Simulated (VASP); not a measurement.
# Band-edge properties of SnSe2, part 3 of 10

Wanted: where the band edges of SnSe2 lie, how heavy the carriers are and how strain moves the gap. The start is a cell from a database of measured crystal structures.

VASP 6.6.1, plane waves and PAW; the level of theory is named at each step.

So far, least gap on mesh and path (eV): step 3 (bands on a dense mesh, PBE) 0.492; step 4 (bands with spin-orbit coupling, PBE, spin-orbit coupling) 0.501.

## 5. Dielectric tensor, Born charges and zone-centre modes

This step: PBE; plane waves and PAW (Sn_d, Se) (VASP 6.6.1).

Perturbation theory gives the screening, the Born charges and the zone-centre modes; it wants a tight threshold.

Contents of INCAR:

```
SYSTEM = SnSe2
PREC = Accurate
ENCUT = 400
EDIFF = 1E-08
NELM = 100
ISMEAR = 0
SIGMA = 0.02
LREAL = .FALSE.
ALGO = Normal
GGA = PE
NBANDS = 19
LORBIT = 11
LWAVE = .FALSE.
LCHARG = .FALSE.
KPAR = 4
IBRION = 8
LEPSILON = .TRUE.
```

Contents of POSCAR:

```
SnSe2
1.0
    3.8110000810      0.0000000000      0.0000000000
   -1.9055000400      3.3004228840      0.0000000000
    0.0000000000      0.0000000000      6.1360000000
Sn Se
1 2
Direct
    0.0000000000      0.0000000000      0.0000000000
    0.3333333330      0.6666666670      0.2616983547
    0.6666666670      0.3333333330      0.7383016453
```

Contents of KPOINTS:

```
Automatic mesh
0
Gamma
12 12 8
0 0 0
```

PAW data sets: Sn_d and Se (PBE family, release 64).

Launch:

```console
> mpirun -np 4 vasp_std
```

The program printed:

```text
[... set-up lines as in an earlier step ...]
 entering main loop
       N       E                     dE             d eps       ncg     rms          rms(c)
DAV:   1     0.183567126653E+03    0.18357E+03   -0.10687E+04  5054   0.131E+03
DAV:   2     0.770724175846E+01   -0.17586E+03   -0.17037E+03  5391   0.340E+02
DAV:   3    -0.114208165737E+02   -0.19128E+02   -0.18724E+02  6118   0.107E+02
DAV:   4    -0.120443144353E+02   -0.62350E+00   -0.62225E+00  5847   0.205E+01
DAV:   5    -0.120592633401E+02   -0.14949E-01   -0.14948E-01  6848   0.325E+00    0.495E+00
DAV:   6    -0.118223123822E+02    0.23695E+00   -0.52447E-01  7356   0.759E+00    0.317E+00
DAV:   7    -0.118064004894E+02    0.15912E-01   -0.14810E-01  5604   0.244E+00    0.101E+00
DAV:   8    -0.118064970093E+02   -0.96520E-04   -0.11042E-02  6000   0.983E-01    0.273E-01
DAV:   9    -0.118069574591E+02   -0.46045E-03   -0.14496E-03  5446   0.281E-01    0.827E-02
DAV:  10    -0.118069668521E+02   -0.93930E-05   -0.11902E-04  6400   0.749E-02    0.335E-02
DAV:  11    -0.118069957226E+02   -0.28871E-04   -0.45935E-05  5182   0.383E-02    0.801E-03
DAV:  12    -0.118069957922E+02   -0.69513E-07   -0.22124E-06  6723   0.118E-02    0.607E-03
DAV:  13    -0.118069962774E+02   -0.48523E-06   -0.20104E-06  5233   0.794E-03    0.262E-03
DAV:  14    -0.118069963581E+02   -0.80731E-07   -0.43678E-08  6033   0.131E-03    0.140E-03
DAV:  15    -0.118069964087E+02   -0.50548E-07   -0.18591E-08  4360   0.895E-04    0.464E-04
DAV:  16    -0.118069964475E+02   -0.38878E-07   -0.29803E-09  3648   0.329E-04    0.934E-05
DAV:  17    -0.118069964467E+02    0.87130E-09   -0.30275E-10  2711   0.141E-04
   1 F= -.11806996E+02 E0= -.11806996E+02  d E =-.127690E-18
 Linear response reoptimize wavefunctions to high precision
DAV:   1    -0.118069964436E+02    0.31118E-08   -0.76971E-11  2858   0.732E-05
DAV:   2    -0.118069964435E+02    0.15007E-10   -0.23009E-11  2603   0.388E-05
 Linear response G [H, r] |phi>, progress :
  Direction:   1
       N       E                     dE             d eps       ncg     rms
RMM:   1    -0.509473554858E+02   -0.50947E+02    0.10924E+03  5930   0.306E+02
RMM:   2    -0.904398665998E+02   -0.39493E+02   -0.51365E+01  9889   0.438E+01
RMM:   3    -0.907529608012E+02   -0.31309E+00   -0.11983E+00  9960   0.101E+01
RMM:   4    -0.908084792039E+02   -0.55518E-01   -0.17197E-01 10790   0.287E+00
RMM:   5    -0.908113071640E+02   -0.28280E-02   -0.22305E-02 10938   0.105E+00
RMM:   6    -0.908127002955E+02   -0.13931E-02   -0.83309E-03 11111   0.375E-01
RMM:   7    -0.908127282444E+02   -0.27949E-04   -0.11613E-03 11154   0.144E-01
RMM:   8    -0.908127384415E+02   -0.10197E-04   -0.62009E-04 11324   0.553E-02
RMM:   9    -0.908127082235E+02    0.30218E-04   -0.19511E-04 11313   0.222E-02
RMM:  10    -0.908127389071E+02   -0.30684E-04   -0.23736E-04 10994   0.927E-03
RMM:  11    -0.908127296927E+02    0.92144E-05    0.38749E-04 10392   0.447E-03
RMM:  12    -0.908127366312E+02   -0.69384E-05    0.13519E-04  8400   0.230E-03
RMM:  13    -0.908127309160E+02    0.57152E-05   -0.18668E-04  7012   0.143E-03
RMM:  14    -0.908127373558E+02   -0.64398E-05    0.21675E-04  6300   0.106E-03
RMM:  15    -0.908127279443E+02    0.94115E-05   -0.27284E-04  5693   0.890E-04
RMM:  16    -0.908127318892E+02   -0.39449E-05    0.16915E-04  5267   0.803E-04
RMM:  17    -0.908127349130E+02   -0.30238E-05   -0.95537E-05  5119   0.747E-04
RMM:  18    -0.908127336092E+02    0.13038E-05    0.92891E-06  4982   0.724E-04
RMM:  19    -0.908127336363E+02   -0.27081E-07   -0.33927E-05  4901   0.709E-04
RMM:  20    -0.908127326207E+02    0.10156E-05    0.78733E-05  4815   0.697E-04
 Linear response G [H, r] |phi>, progress :
  Direction:   2
       N       E                     dE             d eps       ncg     rms
RMM:   1    -0.535091228662E+02   -0.53509E+02    0.10603E+03  6023   0.303E+02
RMM:   2    -0.881162103876E+02   -0.34607E+02   -0.50055E+01  9835   0.430E+01
RMM:   3    -0.883868286028E+02   -0.27062E+00   -0.14118E+00  9990   0.101E+01
RMM:   4    -0.884363746374E+02   -0.49546E-01   -0.16858E-01 10820   0.279E+00
RMM:   5    -0.884390032187E+02   -0.26286E-02   -0.21980E-02 10974   0.971E-01
RMM:   6    -0.884403966602E+02   -0.13934E-02   -0.69831E-03 11165   0.333E-01
RMM:   7    -0.884406954353E+02   -0.29878E-03   -0.46123E-03 11224   0.122E-01
RMM:   8    -0.884402773741E+02    0.41806E-03    0.58959E-03 11317   0.428E-02
RMM:   9    -0.884403596027E+02   -0.82229E-04    0.69017E-04 11367   0.169E-02
RMM:  10    -0.884403696117E+02   -0.10009E-04    0.26747E-04 11047   0.701E-03
RMM:  11    -0.884403705262E+02   -0.91450E-06    0.15452E-04 10225   0.310E-03
RMM:  12    -0.884403722020E+02   -0.16758E-05    0.79380E-05  8306   0.162E-03
RMM:  13    -0.884403649645E+02    0.72375E-05    0.68828E-05  7025   0.106E-03
RMM:  14    -0.884403706759E+02   -0.57114E-05    0.40338E-04  6176   0.846E-04
RMM:  15    -0.884403733136E+02   -0.26377E-05   -0.95368E-05  5580   0.752E-04
RMM:  16    -0.884403716164E+02    0.16973E-05    0.26054E-05  5245   0.726E-04
RMM:  17    -0.884403651636E+02    0.64528E-05    0.17079E-05  5038   0.707E-04
RMM:  18    -0.884403651170E+02    0.46609E-07    0.33351E-05  4868   0.699E-04
 Linear response G [H, r] |phi>, progress :
  Direction:   3
       N       E                     dE             d eps       ncg     rms
RMM:   1    -0.614694684013E+02   -0.61469E+02    0.10345E+03  6067   0.306E+02
RMM:   2    -0.893983174722E+02   -0.27929E+02   -0.50382E+01  9571   0.424E+01
RMM:   3    -0.896357728090E+02   -0.23746E+00   -0.12681E+00  9960   0.102E+01
RMM:   4    -0.896939650245E+02   -0.58192E-01   -0.18708E-01 10797   0.291E+00
RMM:   5    -0.896953712192E+02   -0.14062E-02   -0.95422E-03 10911   0.110E+00
RMM:   6    -0.896982439073E+02   -0.28727E-02   -0.78237E-03 11072   0.382E-01
RMM:   7    -0.896982691324E+02   -0.25225E-04   -0.53030E-04 11082   0.142E-01
RMM:   8    -0.896983316386E+02   -0.62506E-04    0.20213E-05 11151   0.552E-02
RMM:   9    -0.896983306437E+02    0.99488E-06   -0.75778E-04 11071   0.222E-02
RMM:  10    -0.896983327019E+02   -0.20582E-05    0.83178E-05 10840   0.916E-03
RMM:  11    -0.896983332191E+02   -0.51713E-06   -0.82356E-06  9849   0.406E-03
RMM:  12    -0.896983332504E+02   -0.31378E-07   -0.30997E-05  7840   0.185E-03
RMM:  13    -0.896983332202E+02    0.30265E-07   -0.84406E-06  7023   0.852E-04
RMM:  14    -0.896983332030E+02    0.17124E-07   -0.41446E-06  6256   0.491E-04
RMM:  15    -0.896983332274E+02   -0.24396E-07    0.71817E-07  5511   0.354E-04
RMM:  16    -0.896983332199E+02    0.75771E-08   -0.95169E-06  4995   0.297E-04
[...]
change of polarisation eV/A/(eV/A) component  2 :    -0.932     4.995     0.000
 dielectric tensor                  component  2 :    -2.186    12.711     0.000
 Linear response to external field, progress :
  Direction:   3
       N       E                     dE             d eps       ncg     rms          rms(c)
RMM:   1    -0.131704308576E+01   -0.13170E+01   -0.25842E+00  7000   0.940E+00
RMM:   2    -0.272709081231E+01   -0.14100E+01   -0.19771E-01  9686   0.228E+00    0.311E+00
RMM:   3    -0.219851905793E+01    0.52857E+00   -0.51903E-01  9252   0.267E+00    0.982E-01
RMM:   4    -0.222269889393E+01   -0.24180E-01   -0.42387E-02  9670   0.923E-01    0.573E-01
RMM:   5    -0.227948514314E+01   -0.56786E-01   -0.16272E-02  8930   0.653E-01    0.119E-01
RMM:   6    -0.228290013998E+01   -0.34150E-02   -0.92344E-07 10021   0.190E-01    0.607E-02
RMM:   7    -0.229190297814E+01   -0.90028E-02   -0.22758E-04  9364   0.101E-01    0.215E-02
RMM:   8    -0.229164543545E+01    0.25754E-03    0.18936E-06 10046   0.256E-02    0.843E-03
RMM:   9    -0.229180640519E+01   -0.16097E-03    0.16880E-05  9443   0.116E-02    0.163E-03
RMM:  10    -0.229180648121E+01   -0.76018E-07    0.35392E-05 10335   0.377E-03    0.831E-04
RMM:  11    -0.229182561832E+01   -0.19137E-04    0.72997E-06  9265   0.151E-03    0.142E-04
RMM:  12    -0.229182527349E+01    0.34483E-06    0.70796E-06 10478   0.451E-04    0.853E-05
RMM:  13    -0.229182740276E+01   -0.21293E-05   -0.11028E-07  8317   0.164E-04    0.282E-05
RMM:  14    -0.229182656996E+01    0.83281E-06    0.66973E-07  5908   0.723E-05    0.124E-05
RMM:  15    -0.229182618445E+01    0.38550E-06   -0.85201E-08  3227   0.522E-05    0.280E-06
 change of polarisation eV/A/(eV/A) component  3 :    -0.259    -0.648     4.313
 dielectric tensor                  component  3 :    -0.608    -1.520    11.113
 Linear response DOF=           4
 Linear response progress:
  Degree of freedom:   1/  4
       N       E                     dE             d eps       ncg     rms          rms(c)
RMM:   1    -0.209149237660E+00   -0.20915E+00    0.79598E-01 14562   0.133E+01
RMM:   2    -0.214532796935E+00   -0.53836E-02   -0.13735E-02 21846   0.902E-01    0.703E-02
RMM:   3    -0.214364744995E+00    0.16805E-03   -0.10610E-03 23630   0.229E-01    0.375E-02
RMM:   4    -0.214051348838E+00    0.31340E-03   -0.75550E-05 24375   0.685E-02    0.177E-02
RMM:   5    -0.213896029240E+00    0.15532E-03   -0.11703E-05 23681   0.261E-02    0.541E-03
RMM:   6    -0.213886736866E+00    0.92924E-05   -0.12991E-06 25637   0.873E-03    0.182E-03
RMM:   7    -0.213891883380E+00   -0.51465E-05   -0.32447E-07 25644   0.304E-03    0.198E-04
RMM:   8    -0.213892545424E+00   -0.66204E-06   -0.93164E-08 26263   0.111E-03    0.974E-05
RMM:   9    -0.213893165633E+00   -0.62021E-06   -0.49826E-08 25695   0.482E-04    0.397E-05
RMM:  10    -0.213892931124E+00    0.23451E-06    0.24820E-08 27000   0.229E-04    0.133E-05
RMM:  11    -0.213892867847E+00    0.63277E-07    0.17588E-08 26643   0.115E-04    0.585E-06
RMM:  12    -0.213892819990E+00    0.47857E-07    0.15772E-08 25864   0.612E-05    0.199E-06
RMM:  13    -0.213892796873E+00    0.23117E-07    0.87344E-09 25214   0.348E-05    0.142E-06
RMM:  14    -0.213892772074E+00    0.24799E-07    0.50758E-09 23785   0.217E-05    0.435E-07
RMM:  15    -0.213892777875E+00   -0.58008E-08    0.32029E-09 17297   0.133E-05    0.631E-07
 first order change of Fermi-energy  -0.28398E-04
 force on displaced ion       1 direction 1 :  -5.242   0.000   0.000
 Born effective charge ion    1 direction 1 :   5.110   0.000   0.000
 Linear response progress:
  Degree of freedom:   2/  4
       N       E                     dE             d eps       ncg     rms          rms(c)
RMM:   1    -0.223840413751E+00   -0.22384E+00    0.81534E-01  6072   0.136E+01
RMM:   2    -0.228147735158E+00   -0.43073E-02   -0.15214E-02  9012   0.895E-01    0.112E-01
RMM:   3    -0.227194913244E+00    0.95282E-03   -0.12914E-03  9555   0.242E-01    0.634E-02
RMM:   4    -0.226507873721E+00    0.68704E-03   -0.23740E-04  9709   0.884E-02    0.317E-02
RMM:   5    -0.226095333294E+00    0.41254E-03   -0.11853E-04  9711   0.551E-02    0.839E-03
RMM:   6    -0.226099804789E+00   -0.44715E-05   -0.13877E-05  9983   0.184E-02    0.199E-03
RMM:   7    -0.226133935380E+00   -0.34131E-04   -0.94277E-06 10279   0.686E-03    0.118E-03
RMM:   8    -0.226138542938E+00   -0.46076E-05   -0.54643E-06 10132   0.234E-03    0.396E-04
RMM:   9    -0.226138453461E+00    0.89477E-07   -0.18144E-06 10500   0.985E-04    0.775E-05
RMM:  10    -0.226139266119E+00   -0.81266E-06   -0.19468E-06 10633   0.356E-04    0.267E-05
RMM:  11    -0.226139330338E+00   -0.64219E-07   -0.20184E-08 10815   0.143E-04    0.708E-06
RMM:  12    -0.226139362342E+00   -0.32003E-07   -0.24726E-07 10872   0.535E-05    0.311E-06
RMM:  13    -0.226139323422E+00    0.38920E-07   -0.52208E-08 10893   0.219E-05    0.134E-06
RMM:  14    -0.226139346083E+00   -0.22662E-07   -0.25933E-08  9831   0.113E-05    0.503E-07
RMM:  15    -0.226139337902E+00    0.81809E-08   -0.23137E-08  6854   0.674E-06    0.358E-07
 first order change of Fermi-energy   0.79858E-04
 force on displaced ion       1 direction 3 :  -0.000   0.000 -15.113
 Born effective charge ion    1 direction 3 :  -0.000   0.000   2.247
 Linear response progress:
  Degree of freedom:   3/  4
       N       E                     dE             d eps       ncg     rms          rms(c)
RMM:   1    -0.799526128433E-01   -0.79953E-01    0.65347E-02 50275   0.141E+00
RMM:   2    -0.795817587501E-01    0.37085E-03   -0.19505E-03 37402   0.266E-01    0.829E-02
RMM:   3    -0.798244422419E-01   -0.24268E-03   -0.20011E-04 42311   0.780E-02    0.435E-02
RMM:   4    -0.801557981391E-01   -0.33136E-03   -0.53548E-05 42444   0.456E-02    0.731E-03
RMM:   5    -0.801805839166E-01   -0.24786E-04   -0.24191E-06 43580   0.107E-02    0.330E-03
RMM:   6    -0.801752153313E-01    0.53686E-05   -0.10774E-08 44572   0.301E-03    0.129E-03
RMM:   7    -0.801773580278E-01   -0.21427E-05   -0.74175E-07 44976   0.993E-04    0.253E-04
RMM:   8    -0.801779762957E-01   -0.61827E-06    0.10611E-06 46354   0.333E-04    0.636E-05
RMM:   9    -0.801776364036E-01    0.33989E-06    0.57569E-07 46022   0.113E-04    0.660E-06
RMM:  10    -0.801776668482E-01   -0.30445E-07   -0.60075E-08 48473   0.322E-05    0.468E-06
RMM:  11    -0.801776660638E-01    0.78448E-09    0.34265E-08 43933   0.133E-05    0.140E-06
 first order change of Fermi-energy   0.11315E-04
 force on displaced ion       2 direction 1 :  -3.402  -0.001  -0.000
 Born effective charge ion    2 direction 1 :  -2.567   0.001   0.000
 Linear response progress:
  Degree of freedom:   4/  4
       N       E                     dE             d eps       ncg     rms          rms(c)
RMM:   1    -0.994821656784E-01   -0.99482E-01    0.69322E-02 11073   0.150E+00
RMM:   2    -0.976208889403E-01    0.18613E-02   -0.22756E-03  8900   0.255E-01    0.920E-02
RMM:   3    -0.975106174909E-01    0.11027E-03   -0.26214E-04  9518   0.802E-02    0.434E-02
RMM:   4    -0.975236892985E-01   -0.13072E-04   -0.19381E-05  9644   0.390E-02    0.200E-02
RMM:   5    -0.975637510135E-01   -0.40062E-04   -0.76423E-06  9523   0.223E-02    0.599E-03
RMM:   6    -0.975667810702E-01   -0.30301E-05   -0.84463E-07  9662   0.654E-03    0.130E-03
RMM:   7    -0.975678868330E-01   -0.11058E-05    0.10495E-07  9626   0.157E-03    0.480E-04
RMM:   8    -0.975680486666E-01   -0.16183E-06    0.13985E-07  9229   0.662E-04    0.112E-04
RMM:   9    -0.975681411421E-01   -0.92475E-07    0.11405E-07  9573   0.287E-04    0.566E-05
RMM:  10    -0.975680488355E-01    0.92307E-07   -0.90813E-08 10745   0.761E-05    0.174E-05
RMM:  11    -0.975680814208E-01   -0.32585E-07   -0.18862E-07  9563   0.337E-05    0.634E-06
RMM:  12    -0.975680871166E-01   -0.56958E-08   -0.33387E-09 10578   0.130E-05    0.151E-06
 first order change of Fermi-energy   0.70700E+00
 force on displaced ion       2 direction 3 :  -0.000   0.000  -8.606
 Born effective charge ion    2 direction 3 :  -0.000  -0.000  -1.121
 Born effective charges drift removed
 Linear response finished
```

It took 11 min on 4 MPI ranks of AMD EPYC 9R45, shared host; peak memory 4.9 GiB.

[end of part 3 of 10]

[Lines on the potential files, build, host, timing and source positions are cut from VASP's logs without a mark.]

[Logs are printed without paths, hosts, clocks, repeated set-up lines and the standing remarks that a program may print on its own settings, such as how far it seeks lower states.]

[Hosts, paths, dates, database ids (printed as entryN), source tags and the programs' standing remarks are cut or masked in the printed files.]

[In band tables of VASP the shares of atoms and orbitals are scaled to a sum of 1 inside the atoms' spheres.]
